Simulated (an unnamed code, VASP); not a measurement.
**In14Ga20O51 (partly crystallised 41In2O3-59Ga2O3 (mol %)) in two plane-wave programs**

Aim: how closely do two programs agree when they are given the same cell, functional and k mesh? Of the first pair: The structure shown is the start of the unnamed-code relaxation below; VASP solves that cell, so the two are compared at the walk's first step.

Method: plane waves, with VASP 6.6.1 beside it; PBE, in the unnamed code.

### 1. Set-up

The cell holds 85 atoms: 14 In, 20 Ga and 51 O. Its edges and angles: a = 9.885 Å, b = 9.829 Å, c = 9.746 Å, α = 92.5°, β = 90.8°, γ = 88.3°. As first built, before any earlier steps moved the atoms or strained the cell (in the runner's words): 85 atoms (14 Sc, 20 Fe, 51 O) placed at random at 4.09 g/cm^3, melted at 5000 K for 10 ps at fixed volume with the Morse and Coulomb pair potential with partial charges (Pedone, Malavasi, Menziani, Cormack and Segre, J. Phys. Chem. B 110, 11780 (2006)). Quenched from 5000 K to 300 K at 10 K/ps and fixed volume, held 10 ps at zero pressure, then minimised at fixed cell. Then Sc was replaced by In, Fe was replaced by Ga and the cell scaled by 1.017 (the potential has no terms for the new elements, so the cell is a start for a DFT relaxation).

### 2. The unnamed code: relaxation, PBE

The unnamed code runs on its default PAW (the set named soft_2) files.

The two programs are compared at the cell with which this relaxation starts, whose forces are those of its first step.

Input file input.yaml:

```yaml
crystal:
  lattice:
    - [9.88342, 0.14929, -0.06287]
    - [0.14929, 9.82552, -0.21215]
    - [-0.06287, -0.21215, 9.74356]
  atoms:
    - { symbol: In, position: [0.12856, 0.16974, 0.08796] }
    - { symbol: In, position: [0.54306, 0.92294, 0.45715] }
    - { symbol: In, position: [0.25533, 0.68499, 0.33569] }
    - { symbol: In, position: [0.28282, 0.77988, 0.6929] }
    - { symbol: In, position: [0.23115, 0.01383, 0.33093] }
    - { symbol: In, position: [0.76528, 0.78424, 0.69339] }
    - { symbol: In, position: [0.00966, 0.89052, 0.55054] }
    - { symbol: In, position: [0.2804, 0.12325, 0.63467] }
    - { symbol: In, position: [0.34739, 0.85703, 0.02018] }
    - { symbol: In, position: [0.53222, 0.14338, 0.16026] }
    - { symbol: In, position: [0.00858, 0.65927, 0.87914] }
    - { symbol: In, position: [0.49024, 0.3274, 0.8531] }
    - { symbol: In, position: [0.26326, 0.34854, 0.32394] }
    - { symbol: In, position: [0.74409, 0.44063, 0.67405] }
    - { symbol: Ga, position: [0.78696, 0.88103, 0.0403] }
    - { symbol: Ga, position: [0.56826, 0.27124, 0.45939] }
    - { symbol: Ga, position: [0.26784, 0.41909, 0.60905] }
    - { symbol: Ga, position: [0.2638, 0.52085, 0.90462] }
    - { symbol: Ga, position: [0.47674, 0.52321, 0.12706] }
    - { symbol: Ga, position: [0.55445, 0.68108, 0.86151] }
    - { symbol: Ga, position: [0.75791, 0.47041, 0.99208] }
    - { symbol: Ga, position: [0.53626, 0.61694, 0.50603] }
    - { symbol: Ga, position: [0.0493, 0.98161, 0.85892] }
    - { symbol: Ga, position: [0.777, 0.09006, 0.65773] }
    - { symbol: Ga, position: [0.78866, 0.19642, 0.9739] }
    - { symbol: Ga, position: [0.02528, 0.83073, 0.18901] }
    - { symbol: Ga, position: [0.9952, 0.58012, 0.55879] }
    - { symbol: Ga, position: [0.74874, 0.38455, 0.25972] }
    - { symbol: Ga, position: [0.01062, 0.30559, 0.79149] }
    - { symbol: Ga, position: [0.97525, 0.246, 0.49275] }
    - { symbol: Ga, position: [0.85513, 0.06734, 0.29134] }
    - { symbol: Ga, position: [0.55016, 0.00486, 0.83638] }
    - { symbol: Ga, position: [0.99397, 0.50396, 0.15941] }
    - { symbol: Ga, position: [0.7867, 0.69006, 0.33236] }
    - { symbol: O, position: [0.11053, 0.36136, 0.17974] }
    - { symbol: O, position: [0.19903, 0.00091, 0.97477] }
    - { symbol: O, position: [0.83773, 0.81897, 0.21581] }
    - { symbol: O, position: [0.84246, 0.33527, 0.10082] }
    - { symbol: O, position: [0.60897, 0.25991, 0.00637] }
    - { symbol: O, position: [0.89112, 0.58837, 0.02991] }
    - { symbol: O, position: [0.10992, 0.84289, 0.37589] }
    - { symbol: O, position: [0.31245, 0.16719, 0.20954] }
    - { symbol: O, position: [0.1018, 0.65712, 0.18312] }
    - { symbol: O, position: [0.97081, 0.85462, 0.98981] }
    - { symbol: O, position: [0.44068, 0.84179, 0.81333] }
    - { symbol: O, position: [0.61498, 0.73417, 0.38828] }
    - { symbol: O, position: [0.03216, 0.02603, 0.21491] }
    - { symbol: O, position: [0.14393, 0.18562, 0.44163] }
    - { symbol: O, position: [0.3693, 0.41442, 0.011] }
    - { symbol: O, position: [0.83286, 0.34878, 0.84456] }
    - { symbol: O, position: [0.99472, 0.15961, 0.92256] }
    - { symbol: O, position: [0.85481, 0.00714, 0.46428] }
    - { symbol: O, position: [0.34959, 0.97626, 0.50188] }
    - { symbol: O, position: [0.36741, 0.48952, 0.74758] }
    - { symbol: O, position: [0.72511, 0.07531, 0.84351] }
    - { symbol: O, position: [0.77076, 0.05563, 0.11915] }
    - { symbol: O, position: [0.87238, 0.6087, 0.73002] }
    - { symbol: O, position: [0.65567, 0.52571, 0.14968] }
    - { symbol: O, position: [0.16976, 0.49884, 0.47302] }
    - { symbol: O, position: [0.9398, 0.4114, 0.57884] }
    - { symbol: O, position: [0.58058, 0.31723, 0.27964] }
    - { symbol: O, position: [0.64129, 0.95087, 0.64171] }
    - { symbol: O, position: [0.16369, 0.96381, 0.69971] }
    - { symbol: O, position: [0.58065, 0.0887, 0.36095] }
    - { symbol: O, position: [0.38328, 0.30352, 0.50325] }
    - { symbol: O, position: [0.91156, 0.92366, 0.7326] }
    - { symbol: O, position: [0.94383, 0.17312, 0.65729] }
    - { symbol: O, position: [0.87071, 0.52351, 0.30549] }
    - { symbol: O, position: [0.43607, 0.14255, 0.77574] }
    - { symbol: O, position: [0.50978, 0.98803, 0.02175] }
    - { symbol: O, position: [0.69816, 0.79466, 0.90535] }
    - { symbol: O, position: [0.85207, 0.24535, 0.35271] }
    - { symbol: O, position: [0.37642, 0.52133, 0.27988] }
    - { symbol: O, position: [0.63176, 0.4616, 0.49308] }
    - { symbol: O, position: [0.09703, 0.70665, 0.64837] }
    - { symbol: O, position: [0.62276, 0.49655, 0.86116] }
    - { symbol: O, position: [0.45485, 0.66963, 0.01591] }
    - { symbol: O, position: [0.21583, 0.70267, 0.89547] }
    - { symbol: O, position: [0.87843, 0.71851, 0.49542] }
    - { symbol: O, position: [0.66533, 0.24153, 0.61643] }
    - { symbol: O, position: [0.37184, 0.69682, 0.51598] }
    - { symbol: O, position: [0.18144, 0.29203, 0.70524] }
    - { symbol: O, position: [0.32478, 0.85035, 0.22708] }
    - { symbol: O, position: [0.6019, 0.66405, 0.67607] }
    - { symbol: O, position: [0.09293, 0.45987, 0.88506] }
kpoints:
  mp_grid: { grid: [1, 1, 1] }
hamiltonian:
  xc: pbe
scf:
  occupations: { method: gaussian, width: 0.025 }
output:
  forces: true
  eigenvalues: true
  stress: true
relax:
  f_tol: 0.05
  max_steps: 70
```

Launch:

```console
dft run input.yaml --threads 4 --pin off --max-ram 8192MiB --backend cpu --events-out ev --progress --plain --runs-dir out
```

Numbers of over 12 decimals in the logs are rounded to 6 here.

Log:

```text
Warning: output.stress: scf.convergence.dr2_threshold = 1e-7 eV (the SCF's general default) is looser than the 8.5e-9 eV advised for a printed stress (1e-10 eV for each atom of the cell: 85). What an SCF threshold leaves in a stress goes as its square root, and in the free energy as the threshold itself, and one threshold admits the most on a small cell: [figures from the program's tests cut] Every solve of this run  [...]
Engine: dft, x86_64-unknown-linux-gnu
Pseudopotentials: kind: paw
Pseudopotential: In, paw, valence charge 13, recommended cutoff 420 eV (normal), In.paw
Pseudopotential: Ga, paw, valence charge 13, recommended cutoff 420 eV (normal), Ga.paw
Pseudopotential: O, paw, valence charge 6, recommended cutoff 420 eV (normal), O.paw
Functional definition: PBE
  parameter kappa = 0.804
  parameter beta = 0.066725
  exchange = pbe_x(kappa = kappa, mu = beta*pi^2/3)
  correlation = pbe_c(beta = beta)
Crystal: 85 atoms, lattice volume = 945.498 Å³
Basis set: ecut = 420 eV, 18517 PW (Γ), exchange–correlation on 144×144×144 points (8 copies of the dense FFT grid, shifted against one another)
Bands: 459, of which v1, the nominal top of the filled ones, is band 374 counted from 1 (373 counted from 0)
Symmetry: 1 space group operations
Space group: P1 (ITA 1), of the structure as read, at distance tolerance 9.8e-5 Å
k-points: 1
Non-local potential: In, projectors of the file, l = 0: 2, l = 1: 2, l = 2: 2, l = 3: 2
Non-local potential: Ga, projectors of the file, l = 0: 2, l = 1: 2, l = 2: 3, l = 3: 1
Non-local potential: O, projectors of the file, l = 0: 2, l = 1: 2, l = 2: 1
PAW form: soft (Blöchl's): semilocal exchange-correlation on the pseudo side does not see the compensation charge
PAW one-centre angular grid: In, 590 points (default); XC on 64 Gauss nodes
PAW one-centre angular grid: Ga, 590 points (default); XC on 64 Gauss nodes
PAW one-centre angular grid: O, 110 points (default); XC on 64 Gauss nodes
Initial density: superposition of atomic densities (neutral atoms: chi_scale 0, normalization atom), corrected by the library's trained network
Initial wavefunctions: pseudopotential atomic-orbital guess
Functional: x = pbe(κ = 0.804, μ = 0.219515), c = pbe(β = 0.066725)
SCF iter   1: F=—  HF=-182971.119735 eV  |F-HF|=—  |Δ(HF+E_count)|=         —  Δρ=2.80e-3  dr2=1.19e-1  ethr=1.77e-3  ⟨swp⟩=6.0  Hψ=1709  notcnv=0  defer=1
preconditioner: auto → Resta (q_TF=auto, 2.624 Å⁻¹)  ε∞=4.7  [insulator: Δε(μ)=1.681 eV  Ē_g=17.244 eV  σ=0.025 eV  W_gap=1.00  n_scr=270 (ndim 8)  ℏωp=33.0 eV  f_vac=0.037  D(μ)=0.00/eV (n_scr^D=0)  ε∞_Penn≈4.7]
SCF iter   2: F=—  HF=-182971.102328 eV  |F-HF|=—  |Δ(HF+E_count)|=   1.74e-2  Δρ=1.43e-3  dr2=2.40e-2  ethr=1.59e-5  ⟨swp⟩=2.0  Hψ=894  notcnv=0  defer=80
SCF iter   3: F=—  HF=-182971.102171 eV  |F-HF|=—  |Δ(HF+E_count)|=   1.57e-4  Δρ=5.84e-4  dr2=7.03e-3  ethr=3.21e-6  ⟨swp⟩=2.0  Hψ=531  notcnv=0  defer=80
SCF iter   4: F=—  HF=-182971.101340 eV  |F-HF|=—  |Δ(HF+E_count)|=   8.31e-4  Δρ=2.18e-4  dr2=4.66e-4  ethr=9.40e-7  ⟨swp⟩=2.0  Hψ=532  notcnv=0  defer=80
SCF iter   5: F=—  HF=-182971.101386 eV  |F-HF|=—  |Δ(HF+E_count)|=   4.63e-5  Δρ=1.29e-4  dr2=1.44e-4  ethr=6.24e-8  ⟨swp⟩=2.0  Hψ=750  notcnv=0  defer=80
SCF iter   6: F=-182971.101400 eV  HF=-182971.101397 eV  |F-HF|=3.41e-6  |Δ(HF+E_count)|=   1.02e-5  Δρ=3.33e-5  dr2=1.04e-5  ethr=8.36e-9  ⟨swp⟩=9.0  Hψ=2337  notcnv=0
SCF 1 converged in 6 iterations: F = -182971.101400 eV  dr2 = 1.04e-5
  greatest PAW one-centre occupation: 0.998 electrons in one spin orbital (limit 2), on the Ga atom at site 20 (counted from 0), in its partial waves of l = 2
relax step   1: F+E_penalty+E_count = -182971.10140002 eV  Δ(F+E_penalty+E_count) = +0.000e0 eV  max|allowed force component| = 1.048e0 eV/Å  Δτ_max = 0.0000 Å  (6 SCF iters, dr2 threshold 6.25e-5 eV, accepted)
Initial density: handed on by an earlier stage of this run
Initial wavefunctions: those handed on with the density
iter 1 solved again at ethr=8.93e-5 eV; its pass at ethr=3.10e-3 eV (dr2=6.68e-1 eV) is discarded
[...]
--- Relaxed structure (9 steps of the walk, 9 accepted, 0 SCFs on fresh bases) ---
  F+E_penalty+E_count = -182974.57452453 eV   max|allowed force component| = 2.916e-2 eV/Å
  atoms:
    - { symbol: In, position: [0.143229, 0.173089, 0.086778] }
    - { symbol: In, position: [0.530665, 0.919170, 0.441902] }
    - { symbol: In, position: [0.255209, 0.675508, 0.332368] }
    - { symbol: In, position: [0.274682, 0.791959, 0.684779] }
    - { symbol: In, position: [0.224244, 0.00307972, 0.334936] }
    - { symbol: In, position: [0.746509, 0.772939, 0.679489] }
    - { symbol: In, position: [0.00130526, 0.880150, 0.547256] }
    - { symbol: In, position: [0.274547, 0.138606, 0.635845] }
    - { symbol: In, position: [0.350032, 0.850277, 0.030974] }
    - { symbol: In, position: [0.537866, 0.140902, 0.151812] }
    - { symbol: In, position: [0.00643023, 0.670619, 0.863256] }
    - { symbol: In, position: [0.478682, 0.327319, 0.850361] }
    - { symbol: In, position: [0.280551, 0.338971, 0.331037] }
    - { symbol: In, position: [0.739606, 0.442550, 0.672060] }
    - { symbol: Ga, position: [0.759852, 0.900987, 0.021212] }
    - { symbol: Ga, position: [0.578105, 0.269114, 0.454950] }
    - { symbol: Ga, position: [0.272686, 0.467257, 0.611167] }
    - { symbol: Ga, position: [0.269971, 0.541276, 0.946184] }
    - { symbol: Ga, position: [0.497741, 0.487893, 0.141097] }
    - { symbol: Ga, position: [0.531507, 0.663389, 0.848320] }
    - { symbol: Ga, position: [0.766574, 0.494071, 0.991115] }
    - { symbol: Ga, position: [0.526948, 0.591164, 0.472026] }
    - { symbol: Ga, position: [0.043905, 0.987209, 0.858863] }
    - { symbol: Ga, position: [0.779647, 0.083216, 0.661246] }
    - { symbol: Ga, position: [0.796102, 0.209247, 0.975036] }
    - { symbol: Ga, position: [0.016043, 0.825603, 0.168674] }
    - { symbol: Ga, position: [0.986930, 0.572046, 0.503183] }
    - { symbol: Ga, position: [0.764216, 0.395200, 0.276345] }
    - { symbol: Ga, position: [0.016988, 0.320449, 0.794717] }
    - { symbol: Ga, position: [0.978843, 0.244823, 0.497808] }
    - { symbol: Ga, position: [0.850119, 0.058843, 0.291274] }
    - { symbol: Ga, position: [0.548408, -0.00692505, 0.828049] }
    - { symbol: Ga, position: [1.013654, 0.496756, 0.131008] }
    - { symbol: Ga, position: [0.772655, 0.686357, 0.304472] }
    - { symbol: O, position: [0.120110, 0.354497, 0.194285] }
    - { symbol: O, position: [0.208067, 0.000262527, 0.975127] }
    - { symbol: O, position: [0.823931, 0.838991, 0.212012] }
    - { symbol: O, position: [0.854593, 0.355435, 0.105466] }
    - { symbol: O, position: [0.611523, 0.270474, 0.00366956] }
    - { symbol: O, position: [0.894045, 0.619213, 0.039216] }
    - { symbol: O, position: [0.098086, 0.825391, 0.365424] }
    - { symbol: O, position: [0.326228, 0.152936, 0.217624] }
    - { symbol: O, position: [0.130302, 0.659926, 0.151838] }
    - { symbol: O, position: [0.958447, 0.868660, 0.983477] }
    - { symbol: O, position: [0.436867, 0.833862, 0.811237] }
    - { symbol: O, position: [0.599001, 0.731439, 0.374630] }
    - { symbol: O, position: [0.034873, 0.026872, 0.215155] }
    - { symbol: O, position: [0.152944, 0.182206, 0.448972] }
    - { symbol: O, position: [0.363066, 0.392660, 0.034669] }
    - { symbol: O, position: [0.835945, 0.356600, 0.848357] }
    - { symbol: O, position: [0.998033, 0.167411, 0.927191] }
    - { symbol: O, position: [0.848807, 0.00989793, 0.471829] }
    - { symbol: O, position: [0.340022, 0.960018, 0.518849] }
    - { symbol: O, position: [0.368648, 0.509997, 0.773922] }
    - { symbol: O, position: [0.728323, 0.065695, 0.854776] }
    - { symbol: O, position: [0.768356, 0.074795, 0.119353] }
    - { symbol: O, position: [0.853692, 0.605325, 0.744571] }
    - { symbol: O, position: [0.673731, 0.551976, 0.169946] }
[...]
- { symbol: O, position: [0.209023, 0.721356, 0.889497] }
    - { symbol: O, position: [0.854256, 0.719368, 0.487818] }
    - { symbol: O, position: [0.658307, 0.242073, 0.629199] }
    - { symbol: O, position: [0.353866, 0.655083, 0.532403] }
    - { symbol: O, position: [0.188038, 0.323530, 0.709150] }
    - { symbol: O, position: [0.355545, 0.849567, 0.249972] }
    - { symbol: O, position: [0.590750, 0.630166, 0.655826] }
    - { symbol: O, position: [0.092594, 0.465001, 0.928266] }
```

Elapsed: 88 s, on 4 threads of AMD EPYC 9R14 (Zen 4), shared host; peak memory 1.7 GiB.

### 3. VASP: single point, PBE, start cell, pair 1

The same cell, functional, mesh and smearing now go to VASP, with its own data sets.

Lines of VASP's logs that name or quote its potential files are left out.

Input file INCAR:

```
SYSTEM = In14Ga20O51
PREC = Accurate
ENCUT = 520
EDIFF = 1E-06
NELM = 120
ISMEAR = 0
SIGMA = 0.025
LREAL = Auto
ALGO = Normal
GGA = PE
NBANDS = 440
LORBIT = 11
LWAVE = .FALSE.
LCHARG = .FALSE.
ISIF = 2
LASPH = .TRUE.
GGA_COMPAT = .FALSE.
EFERMI = MIDGAP
NCORE = 2
```

Input file POSCAR:

```
In14Ga20O51
1.0
    9.8834200000      0.1492900000     -0.0628700000
    0.1492900000      9.8255200000     -0.2121500000
   -0.0628700000     -0.2121500000      9.7435600000
In Ga O
14 20 51
Direct
    0.1285577355      0.1697385375      0.0879650205
    0.5430563977      0.9229446345      0.4571475580
    0.2553308655      0.6849914684      0.3356856828
    0.2828204920      0.7798851274      0.6929021378
    0.2311488227      0.0138312529      0.3309331114
    0.7652831147      0.7842387606      0.6933902601
    0.0096592367      0.8905233821      0.5505412613
    0.2803990991      0.1232489607      0.6346731542
    0.3473922608      0.8570253508      0.0201834319
    0.5322217198      0.1433759471      0.1602574405
    0.0085850916      0.6592657654      0.8791450945
    0.4902409103      0.3274023321      0.8531050100
    0.2632622954      0.3485434564      0.3239365073
    0.7440942542      0.4406295223      0.6740514513
    0.7869649411      0.8810285981      0.0403021794
    0.5682637231      0.2712348005      0.4593874521
    0.2678348703      0.4190949326      0.6090535460
    0.2637968820      0.5208510203      0.9046163265
    0.4767356200      0.5232072112      0.1270552835
    0.5544522135      0.6810830011      0.8615075157
    0.7579101481      0.4704097506      0.9920755083
    0.5362627843      0.6169439225      0.5060264928
    0.0493002759      0.9816131932      0.8589210460
    0.7769989828      0.0900552593      0.6577324047
    0.7886647422      0.1964245316      0.9739001778
    0.0252811091      0.8307269446      0.1890097813
    0.9952046308      0.5801193223      0.5587937909
    0.7487406813      0.3845515758      0.2597157449
    0.0106176318      0.3055949025      0.7914868374
    0.9752549407      0.2459961713      0.4927462207
    0.8551253689      0.0673394612      0.2913357950
    0.5501595986      0.0048551819      0.8363799844
    0.9939663011      0.5039559488      0.1594083596
    0.7866990223      0.6900564616      0.3323585266
    0.1105339186      0.3613580062      0.1797403997
    0.1990249456      0.0009144060      0.9747676095
    0.8377265621      0.8189713025      0.2158053761
    0.8424600132      0.3352717357      0.1008248894
    0.6089692088      0.2599086349      0.0063657956
    0.8911230392      0.5883668263      0.0299117497
    0.1099211874      0.8428902932      0.3758923762
    0.3124540487      0.1671879633      0.2095448596
    0.1017978617      0.6571205184      0.1831166585
    0.9708120674      0.8546168527      0.9898067975
    0.4406837396      0.8417933575      0.8133261608
    0.6149801828      0.7341660229      0.3882787324
    0.0321573491      0.0260333736      0.2149055081
    0.1439333836      0.1856190359      0.4416279235
    0.3692975115      0.4144208458      0.0109956850
    0.8328623570      0.3487791113      0.8445635420
    0.9947238448      0.1596066517      0.9225579603
    0.8548076500      0.0071429441      0.4642817546
    0.3495861730      0.9762622238      0.5018794479
    0.3674052364      0.4895159011      0.7475757901
    0.7251121276      0.0753138887      0.8435074696
    0.7707641482      0.0556317244      0.1191515434
    0.8723825191      0.6087042244      0.7300189346
    0.6556665011      0.5257096746      0.1496835921
    0.1697556380      0.4988446875      0.4730203783
    0.9398036405      0.4113978342      0.5788401267
    0.5805805844      0.3172301333      0.2796412681
    0.6412849820      0.9508709412      0.6417105100
    0.1636886803      0.9638071385      0.6997096330
    0.5806544016      0.0886965081      0.3609484322
    0.3832809943      0.3035203618      0.5032543260
    0.9115635731      0.9236594569      0.7326033150
    0.9438310002      0.1731246828      0.6572923096
    0.8707059053      0.5235064359      0.3054944159
    0.4360726096      0.1425544637      0.7757389306
    0.5097794736      0.9880301615      0.0217539004
    0.6981576159      0.7946595295      0.9053549410
    0.8520680012      0.2453530749      0.3527069336
    0.3764249933      0.5213343326      0.2798840381
    0.6317638193      0.4616031274      0.4930793360
    0.0970279222      0.7066461653      0.6483682688
    0.6227613479      0.4965461095      0.8611631953
    0.4548457220      0.6696309430      0.0159139324
    0.2158258088      0.7026653810      0.8954673065
    0.8784287520      0.7185128960      0.4954204958
    0.6653261077      0.2415292126      0.6164348015
    0.3718359673      0.6968236123      0.5159827062
    0.1814393819      0.2920282953      0.7052412975
    0.3247790861      0.8503456009      0.2270750814
    0.6019037882      0.6640533895      0.6760691798
    0.0929323141      0.4598729583      0.8850568686
```

Input file KPOINTS:

```
Automatic mesh
0
Gamma
1 1 1
0 0 0
```

PAW data sets: In_d, Ga_d and O (PBE family, release 64).

Launch:

```console
mpirun -np 8 vasp_gam
```

Log:

```text
[banner, memory and clock lines left out]
running    8 mpi-ranks, on    1 nodes
[...]
LDA part: xc-table for (Slater+PW92), standard interpolation
 POSCAR, INCAR and KPOINTS ok, starting setup
[...]
entering main loop
       N       E                     dE             d eps       ncg     rms          rms(c)
DAV:   1     0.211124973484E+05    0.21112E+05   -0.27623E+05   880   0.337E+03
DAV:   2     0.534804532800E+04   -0.15764E+05   -0.14872E+05   880   0.101E+03
DAV:   3     0.391463618993E+03   -0.49566E+04   -0.46662E+04  1056   0.409E+02
DAV:   4    -0.475260212866E+03   -0.86672E+03   -0.83643E+03  1048   0.177E+02
[...]
DAV:  22    -0.474892580316E+03   -0.11529E-05   -0.79389E-06   864   0.364E-02    0.103E-02
DAV:  23    -0.474892581353E+03   -0.10376E-05   -0.18293E-05  1312   0.350E-02    0.653E-03
DAV:  24    -0.474892581396E+03   -0.42943E-07   -0.92520E-06   944   0.110E-02
   1 F= -.47489258E+03 E0= -.47489258E+03  d E =0.000000E+00
```

Hardware: 8 MPI ranks of AMD EPYC 7R43 (Zen 3), shared host.

Parts of OUTCAR (step 3):

```text
  FREE ENERGIE OF THE ION-ELECTRON SYSTEM (eV)
  ---------------------------------------------------
  free  energy   TOTEN  =      -474.8925813962 eV

  energy  without entropy=     -474.8925813962  energy(sigma->0) =     -474.89258140

[... 1 further part left out ...]
```

The run ends at a pressure of 21.82 GPa, with forces up to 1.3 eV/Å.

(Continued in part 2 of 3.)

[Lines on the potential files, build, host, timing and source positions are cut from VASP's logs without a mark.]

[Logs are printed without paths, hosts, clocks, repeated set-up lines and the standing remarks that a program may print on its own settings, such as how far it seeks lower states.]

[Hosts, paths, dates, database ids (printed as entryN), source tags and the programs' standing remarks are cut or masked in the printed files.]

[VASP runs that did not converge can be left out without a line of their own.]
